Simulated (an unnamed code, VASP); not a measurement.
# TaCo2: VASP beside the unnamed code, part 2 of 2

One calculation is typed for both programs; each brings its own data sets. How far apart do they land? The two relaxations start from unlike cells of this crystal (the structure described is the unnamed code's start), so only their ends are compared.

VASP 6.6.1 and the unnamed code.

So far: Set-up; the unnamed code: relaxation of cell and atoms, PBEsol.

### 3. VASP: relaxation of cell and atoms, PBEsol

Level of this step: PBEsol, spin-polarised from a ferromagnetic start; plane waves and PAW (Ta_pv, Co) (VASP).

Its own start cell and the same functional, mesh and smearing now go to VASP, with its own data sets.

Lines of VASP's logs that name or quote its potential files are left out.

Input file INCAR:

```
SYSTEM = TaCo2
PREC = Accurate
ENCUT = 600
EDIFF = 1E-07
NELM = 200
ISMEAR = 0
SIGMA = 0.1
LREAL = .FALSE.
ALGO = Normal
GGA = PS
NBANDS = 39
ISPIN = 2
MAGMOM = 0.03 0.03 -0.28 -0.28 -0.28 -0.28
LASPH = .TRUE.
LMAXMIX = 4
LORBIT = 11
LWAVE = .FALSE.
LCHARG = .FALSE.
ISIF = 3
IBRION = 2
NSW = 80
EDIFFG = -0.005
GGA_COMPAT = .FALSE.
NELMIN = 4
KPAR = 2
```

Input file POSCAR:

```
TaCo2
1.0
    0.0000000000      3.3182104463      3.3182104463
    3.3182104463      0.0000000000      3.3182104463
    3.3182104463      3.3182104463      0.0000000000
Ta Co
2 4
Direct
    0.0000000000      0.0000000000      0.0000000000
    0.2500000000      0.2500000000      0.2500000000
    0.6250000000      0.6250000000      0.6250000000
    0.1250000000      0.6250000000      0.6250000000
    0.6250000000      0.6250000000      0.1250000000
    0.6250000000      0.1250000000      0.6250000000
```

Input file KPOINTS:

```
Automatic mesh
0
Gamma
8 8 8
0 0 0
```

PAW data sets: Ta_pv and Co (PBE family, release 64).

Launch:

```
mpirun -np 2 vasp_std
```

Numbers of over 12 decimals in the logs are rounded to 6 here.

The program printed:

```text
[banner, memory and clock lines left out]
running    2 mpi-ranks, on    1 nodes
 distrk:  each k-point on    1 cores,    2 groups
 distr:  one band on    1 cores,    1 groups

 POSCAR found type information on POSCAR TaCo
 POSCAR found :  2 types and       6 ions
|                                                                             |
|               ----> ADVICE to this user running VASP <----                  |
|                                                                             |
|     You enforced a specific xc type in the INCAR file but a different       |
|     [... a line on the potential file left out ...]
|     I HOPE YOU KNOW WHAT YOU ARE DOING!                                     |
|                                                                             |

 LDA part: xc-table for (Slater+PW92), standard interpolation
 POSCAR, INCAR and KPOINTS ok, starting setup
 FFT: planning ... GRIDC
 FFT: planning ... GRID_SOFT
 FFT: planning ... GRID
 WAVECAR not read
 entering main loop
       N       E                     dE             d eps       ncg     rms          rms(c)
DAV:   1     0.539183658899E+03    0.53918E+03   -0.29277E+04  4524   0.206E+03
DAV:   2    -0.209693397370E+02   -0.56015E+03   -0.54126E+03  4524   0.475E+02
DAV:   3    -0.637107664706E+02   -0.42741E+02   -0.38900E+02  5204   0.151E+02
DAV:   4    -0.657862400865E+02   -0.20755E+01   -0.20460E+01  5613   0.297E+01
DAV:   5    -0.658538019646E+02   -0.67562E-01   -0.67481E-01  6087   0.531E+00    0.359E+01
DAV:   6    -0.828905106445E+02   -0.17037E+02   -0.13051E+02  5496   0.135E+02    0.405E+01
DAV:   7    -0.580239439655E+02    0.24867E+02   -0.87021E+01  5493   0.862E+01    0.114E+01
DAV:   8    -0.578017416607E+02    0.22220E+00   -0.48237E+00  5834   0.128E+01    0.419E+00
DAV:   9    -0.576540634911E+02    0.14768E+00   -0.57256E-01  6493   0.685E+00    0.136E+00
DAV:  10    -0.576433459029E+02    0.10718E-01   -0.41088E-02  5738   0.141E+00    0.985E-01
DAV:  11    -0.576378644181E+02    0.54815E-02   -0.17041E-02  6133   0.669E-01    0.380E-01
DAV:  12    -0.576376535360E+02    0.21088E-03   -0.17857E-03  5562   0.343E-01    0.146E-01
DAV:  13    -0.576377576914E+02   -0.10416E-03   -0.20504E-04  6865   0.111E-01    0.952E-02
DAV:  14    -0.576377988742E+02   -0.41183E-04   -0.19092E-04  6374   0.112E-01    0.579E-02
DAV:  15    -0.576378452357E+02   -0.46362E-04   -0.13076E-04  6488   0.828E-02    0.553E-02
DAV:  16    -0.576378692756E+02   -0.24040E-04   -0.99482E-05  6785   0.903E-02    0.369E-02
DAV:  17    -0.576378682669E+02    0.10087E-05   -0.94918E-05  6422   0.764E-02    0.501E-03
DAV:  18    -0.576378685334E+02   -0.26649E-06   -0.77490E-06  5214   0.200E-02    0.576E-03
DAV:  19    -0.576378686248E+02   -0.91412E-07   -0.63526E-07  5347   0.618E-03
   1 F= -.57637869E+02 E0= -.57616783E+02  d E =-.576379E+02  mag=    -0.9082
 curvature:   0.00 expect dE= 0.000E+00 dE for cont linesearch  0.000E+00
 trial: gam= 0.00000 g(F)=  0.257E-49 g(S)=  0.154E-03 ort = 0.000E+00 (trialstep = 0.100E+01)
 search vector abs. value=  0.154E-03
 bond charge predicted
       N       E                     dE             d eps       ncg     rms          rms(c)
DAV:   1    -0.576405873853E+02   -0.27189E-02   -0.43404E-02  4951   0.221E+00    0.539E-01
DAV:   2    -0.576584784878E+02   -0.17891E-01   -0.87638E-02  6285   0.309E+00    0.133E+00
DAV:   3    -0.576377959602E+02    0.20683E-01   -0.51193E-02  6336   0.241E+00    0.114E-01
DAV:   4    -0.576378487828E+02   -0.52823E-04   -0.21856E-03  5168   0.257E-01    0.865E-02
DAV:   5    -0.576377969786E+02    0.51804E-04   -0.91345E-05  5928   0.741E-02    0.456E-02
DAV:   6    -0.576377812296E+02    0.15749E-04   -0.41434E-05  5847   0.352E-02    0.128E-02
DAV:   7    -0.576377806168E+02    0.61277E-06   -0.48446E-06  5269   0.164E-02    0.469E-03
DAV:   8    -0.576377808988E+02   -0.28195E-06   -0.13833E-06  5858   0.924E-03    0.465E-03
DAV:   9    -0.576377811100E+02   -0.21120E-06   -0.35164E-07  3508   0.523E-03    0.209E-03
DAV:  10    -0.576377812808E+02   -0.17083E-06   -0.29223E-07  3448   0.462E-03    0.145E-03
DAV:  11    -0.576377813063E+02   -0.25477E-07   -0.84006E-08  2872   0.175E-03
   2 F= -.57637781E+02 E0= -.57616710E+02  d E =0.873186E-04  mag=    -0.9212
 trial-energy change:    0.000087  1 .order    0.000080   -0.000154    0.000313
 step:   0.3086(harm=  0.3295)  dis= 0.00000  next Energy=   -57.637892 (dE=-0.235E-04)
 bond charge predicted
       N       E                     dE             d eps       ncg     rms          rms(c)
DAV:   1    -0.576392228150E+02   -0.14415E-02   -0.20702E-02  4930   0.153E+00    0.373E-01
DAV:   2    -0.576476010540E+02   -0.83782E-02   -0.40287E-02  6165   0.213E+00    0.908E-01
DAV:   3    -0.576378997052E+02    0.97013E-02   -0.24600E-02  6282   0.165E+00    0.790E-02
DAV:   4    -0.576379224585E+02   -0.22753E-04   -0.99298E-04  5179   0.174E-01    0.595E-02
DAV:   5    -0.576378979988E+02    0.24460E-04   -0.41689E-05  5917   0.503E-02    0.315E-02
DAV:   6    -0.576378909285E+02    0.70703E-05   -0.16833E-05  5943   0.227E-02    0.965E-03
DAV:   7    -0.576378908521E+02    0.76399E-07   -0.19575E-06  5289   0.103E-02    0.335E-03
DAV:   8    -0.576378909260E+02   -0.73893E-07   -0.54559E-07  4496   0.621E-03
   3 F= -.57637891E+02 E0= -.57616833E+02  d E =-.223012E-04  mag=    -0.9140
 curvature:  -0.16 expect dE=-0.113E-05 dE for cont linesearch -0.113E-05
 trial: gam=-0.16642 g(F)=  0.323E-48 g(S)=  0.685E-05 ort = 0.325E-04 (trialstep = 0.862E+00)
 search vector abs. value=  0.305E-06
 reached required accuracy - stopping structural energy minimisation
```

From OUTCAR (step 3):

```text
ion  position               nearest neighbor table
   1  0.000  0.000  0.000-   3 2.75   5 2.75   6 2.75   3 2.75   4 2.75   5 2.75   3 2.75   4 2.75
                             6 2.75   4 2.75   5 2.75   6 2.75   2 2.87   2 2.87   2 2.87   2 2.87
   2  0.250  0.250  0.250-   4 2.75   5 2.75   6 2.75   3 2.75   4 2.75   6 2.75   3 2.75   4 2.75
                             5 2.75   3 2.75   5 2.75   6 2.75   1 2.87   1 2.87   1 2.87   1 2.87
   3  0.625  0.625  0.625-   4 2.35   5 2.35   6 2.35   5 2.35   6 2.35   4 2.35   1 2.75   2 2.75
                             1 2.75   2 2.75   1 2.75   2 2.75
   4  0.125  0.625  0.625-   3 2.35   5 2.35   6 2.35   3 2.35   5 2.35   6 2.35   2 2.75   1 2.75
                             1 2.75   2 2.75   2 2.75   1 2.75
   5  0.625  0.625  0.125-   3 2.35   3 2.35   4 2.35   6 2.35   6 2.35   4 2.35   1 2.75   2 2.75
                             1 2.75   2 2.75   1 2.75   2 2.75
   6  0.625  0.125  0.625-   3 2.35   5 2.35   3 2.35   4 2.35   5 2.35   4 2.35   2 2.75   1 2.75
                             2 2.75   2 2.75   1 2.75   1 2.75

  LATTYP: Found a face centered cubic cell.
 ALAT       =     6.6364208926

 Subroutine GETGRP returns: Found 48 space group operations
 (whereof 24 operations were pure point group operations)

The static configuration has the point symmetry T_d .
 The point group associated with its full space group is O_h .

 Found     29 irreducible k-points:

   k-points           NKPTS =     29   k-points in BZ     NKDIM =     29   number of bands    NBANDS=     39

   dimension x,y,z NGX =    40 NGY =   40 NGZ =   40
   dimension x,y,z NGXF=    80 NGYF=   80 NGZF=   80

   ENCUT  =  600.0 eV  44.10 Ry    6.64 a.u.   9.37  9.37  9.37*2*pi/ulx,y,z

   NELECT =      58.0000    total number of electrons

 k-points in reciprocal lattice and weights: Automatic mesh
   0.00000000  0.00000000  0.00000000       0.002
   0.12500000  0.00000000  0.00000000       0.016
   0.25000000  0.00000000  0.00000000       0.016
   0.37500000  0.00000000  0.00000000       0.016
   0.50000000  0.00000000  0.00000000       0.008
   0.12500000  0.12500000  0.00000000       0.012
   0.25000000  0.12500000  0.00000000       0.047
   0.37500000  0.12500000  0.00000000       0.047
   0.50000000  0.12500000  0.00000000       0.047
[...]
-0.37500000  0.50000000  0.12500000       0.023
  -0.25000000  0.50000000  0.25000000       0.012

 average (electrostatic) potential at core
       1 -33.2757       2 -33.2757       3 -79.1236       4 -79.1236       5 -79.1236
       6 -79.1236

 E-fermi :   9.1519

 spin component 1
 k-point     1 :       0.0000    0.0000    0.0000
  band No.  band energies     occupation
    ...
     25       8.4997      1.00000
     26       8.4997      1.00000
     27       8.6033      1.00000
     28       8.6033      1.00000
     29       8.6033      1.00000
     30      10.0047      0.00000
     31      10.0047      0.00000
     32      10.0047      0.00000
     33      10.2269      0.00000
     34      10.2558      0.00000
    ...

 k-point     2 :       0.1250    0.0000    0.0000
  band No.  band energies     occupation
    ...
     25       8.5255      1.00000
     26       8.5255      1.00000
     27       8.5928      1.00000
     28       8.7148      1.00000
     29       8.7148      1.00000
     30       9.2517      0.07902
     31       9.9763      0.00000
     32       9.9763      0.00000
     33      10.0047      0.00000
     34      10.2428      0.00000
    ...

 k-point     3 :       0.2500    0.0000    0.0000
  band No.  band energies     occupation
    ...
     26       8.5633      1.00000
     27       8.5677      1.00000
     28       8.7302      1.00000
     29       8.9898      0.98904
     30       8.9898      0.98904
     31       9.6840      0.00000
     32       9.6840      0.00000
     33      10.0046      0.00000
     34      10.3908      0.00000
     35      10.3908      0.00000
    ...

 k-point     4 :       0.3750    0.0000    0.0000
  band No.  band energies     occupation
    ...
     24       8.4250      1.00000
     25       8.5428      1.00000
     26       8.6694      1.00000
     27       8.6694      1.00000
     28       9.1416      0.55783
     29       9.2489      0.08501
     30       9.2489      0.08501
     31       9.3915      0.00035
     32       9.3915      0.00035
     33      10.0045      0.00000
    ...

 k-point     5 :       0.5000    0.0000    0.0000
  band No.  band energies     occupation
    ...
     25       8.5325      1.00000
     26       8.8357      1.00000
     27       8.8357      1.00000
     28       8.9339      0.99897
     29       8.9339      0.99897
     30       9.5785      0.00000
     31       9.5785      0.00000
     32       9.7681      0.00000
     33      10.0045      0.00000
     34      10.4972      0.00000
    ...

 k-point     6 :       0.1250    0.1250    0.0000
  band No.  band energies     occupation
    ...
     26       8.5577      1.00000
     27       8.7134      1.00000
     28       8.7134      1.00000
     29       8.7469      1.00000
     30       9.0934      0.79580
     31       9.9565      0.00000
     32       9.9652      0.00000
     33       9.9652      0.00000
     34      10.3328      0.00000
     35      10.3328      0.00000
    ...

  Total        0.0168505      0.0168505      0.0168505      0.0000000      0.0000000      0.0000000
  in kB        0.3692515      0.3692515      0.3692515      0.0000000      0.0000000      0.0000000
  external PRESSURE =       0.3692515 kB  Pullay stress =       0.0000000 kB

  energy-cutoff  :      600.00
  volume of cell :       73.11
      direct lattice vectors                 reciprocal lattice vectors
     0.000000000  3.318868291  3.318868291    -0.150653764  0.150653764  0.150653764
     3.318868291  0.000000000  3.318868291     0.150653764 -0.150653764  0.150653764
     3.318868291  3.318868291  0.000000000     0.150653764  0.150653764 -0.150653764

 POSITION                                       TOTAL-FORCE (eV/Angst)
 -----------------------------------------------------------------------------------
      0.00000      0.00000      0.00000        -0.000000     -0.000000     -0.000000
      1.65943      1.65943      1.65943         0.000000      0.000000      0.000000
      4.14859      4.14859      4.14859        -0.000000     -0.000000      0.000000
      4.14859      2.48915      2.48915        -0.000000     -0.000000      0.000000
      2.48915      2.48915      4.14859        -0.000000     -0.000000      0.000000
      2.48915      4.14859      2.48915        -0.000000     -0.000000      0.000000
 -----------------------------------------------------------------------------------
    total drift:                                0.000000      0.000000      0.000000

  FREE ENERGIE OF THE ION-ELECTRON SYSTEM (eV)
  ---------------------------------------------------
  free  energy   TOTEN  =       -57.6378909260 eV

  energy  without entropy=      -57.5957759723  energy(sigma->0) =      -57.61683345

 reached required accuracy - stopping structural energy minimisation

 total charge
# of ion       s       p       d       tot
------------------------------------------
    1        0.377   6.204   2.292   8.873
    2        0.377   6.204   2.292   8.873
    3        0.546   0.644   7.346   8.536
    4        0.546   0.644   7.346   8.536
    5        0.546   0.644   7.346   8.536
    6        0.546   0.644   7.346   8.536
--------------------------------------------------
tot          2.938  14.985  33.969  51.892

 magnetization (x)
# of ion       s       p       d       tot
------------------------------------------
    1       -0.003   0.003   0.027   0.027
    2       -0.003   0.003   0.027   0.027
    3        0.001  -0.003  -0.241  -0.244
    4        0.001  -0.003  -0.241  -0.244
    5        0.001  -0.003  -0.241  -0.244
    6        0.001  -0.003  -0.241  -0.244
--------------------------------------------------
tot         -0.004  -0.005  -0.912  -0.921

[... 6 further parts left out ...]
```

### 4. Differences

Known differences besides the potentials themselves: VASP starts from the moments at which the unnamed code ended; the data sets hold 94 valence electrons in the unnamed code (on its default PAW (the set named soft_2) files) and 58 in VASP; the cutoff is 420 eV in the unnamed code and 600 eV in VASP; the unnamed code makes its cores anew for this functional, VASP keeps those of its PBE data sets; the unnamed code adds a Pulay correction to the stress that steers its cell, VASP none; site moments are counted in spheres of each program's own size. Total energies have different zeros and are not compared.

Compared:

```tsv
quantity	unnamed code	VASP	difference
volume (Å³)	73.28	73.11	+0.23 %
edge a after relaxation, in the typed setting (Å)	4.697	4.694	+0.07 %
total moment (μB)	-1.03	-0.91	-0.11
moment on Co4 (μB)	-0.28	-0.24	-0.03
moment on Co3 (μB)	-0.28	-0.24	-0.03
moment on Co6 (μB)	-0.28	-0.24	-0.03
moment on Co5 (μB)	-0.28	-0.24	-0.03
```

### 5. Outcome

```yaml
difference_in_volume_relaxation_of_cell_and_atoms_pbesol: 0.23 %
```

In words: The difference in volume is 0.23 % (relaxation of cell and atoms, PBEsol), within the 1.2 % picked in this series as the mark of a large difference, as far as the stopping tolerances let one tell. The data sets hold unlike numbers of valence electrons (94 in the unnamed code and 58 in VASP), so part of the differences may come from the potentials. How closely two codes agree says nothing of how well the functional describes the real material.

[Lines on the potential files, build, host, timing and source positions are cut from VASP's logs without a mark.]

[Logs are printed without paths, hosts, clocks, repeated set-up lines and the standing remarks that a program may print on its own settings, such as how far it seeks lower states.]

[Hosts, paths, dates, database ids (printed as entryN), source tags and the programs' standing remarks are cut or masked in the printed files.]

[VASP runs that did not converge can be left out without a line of their own.]
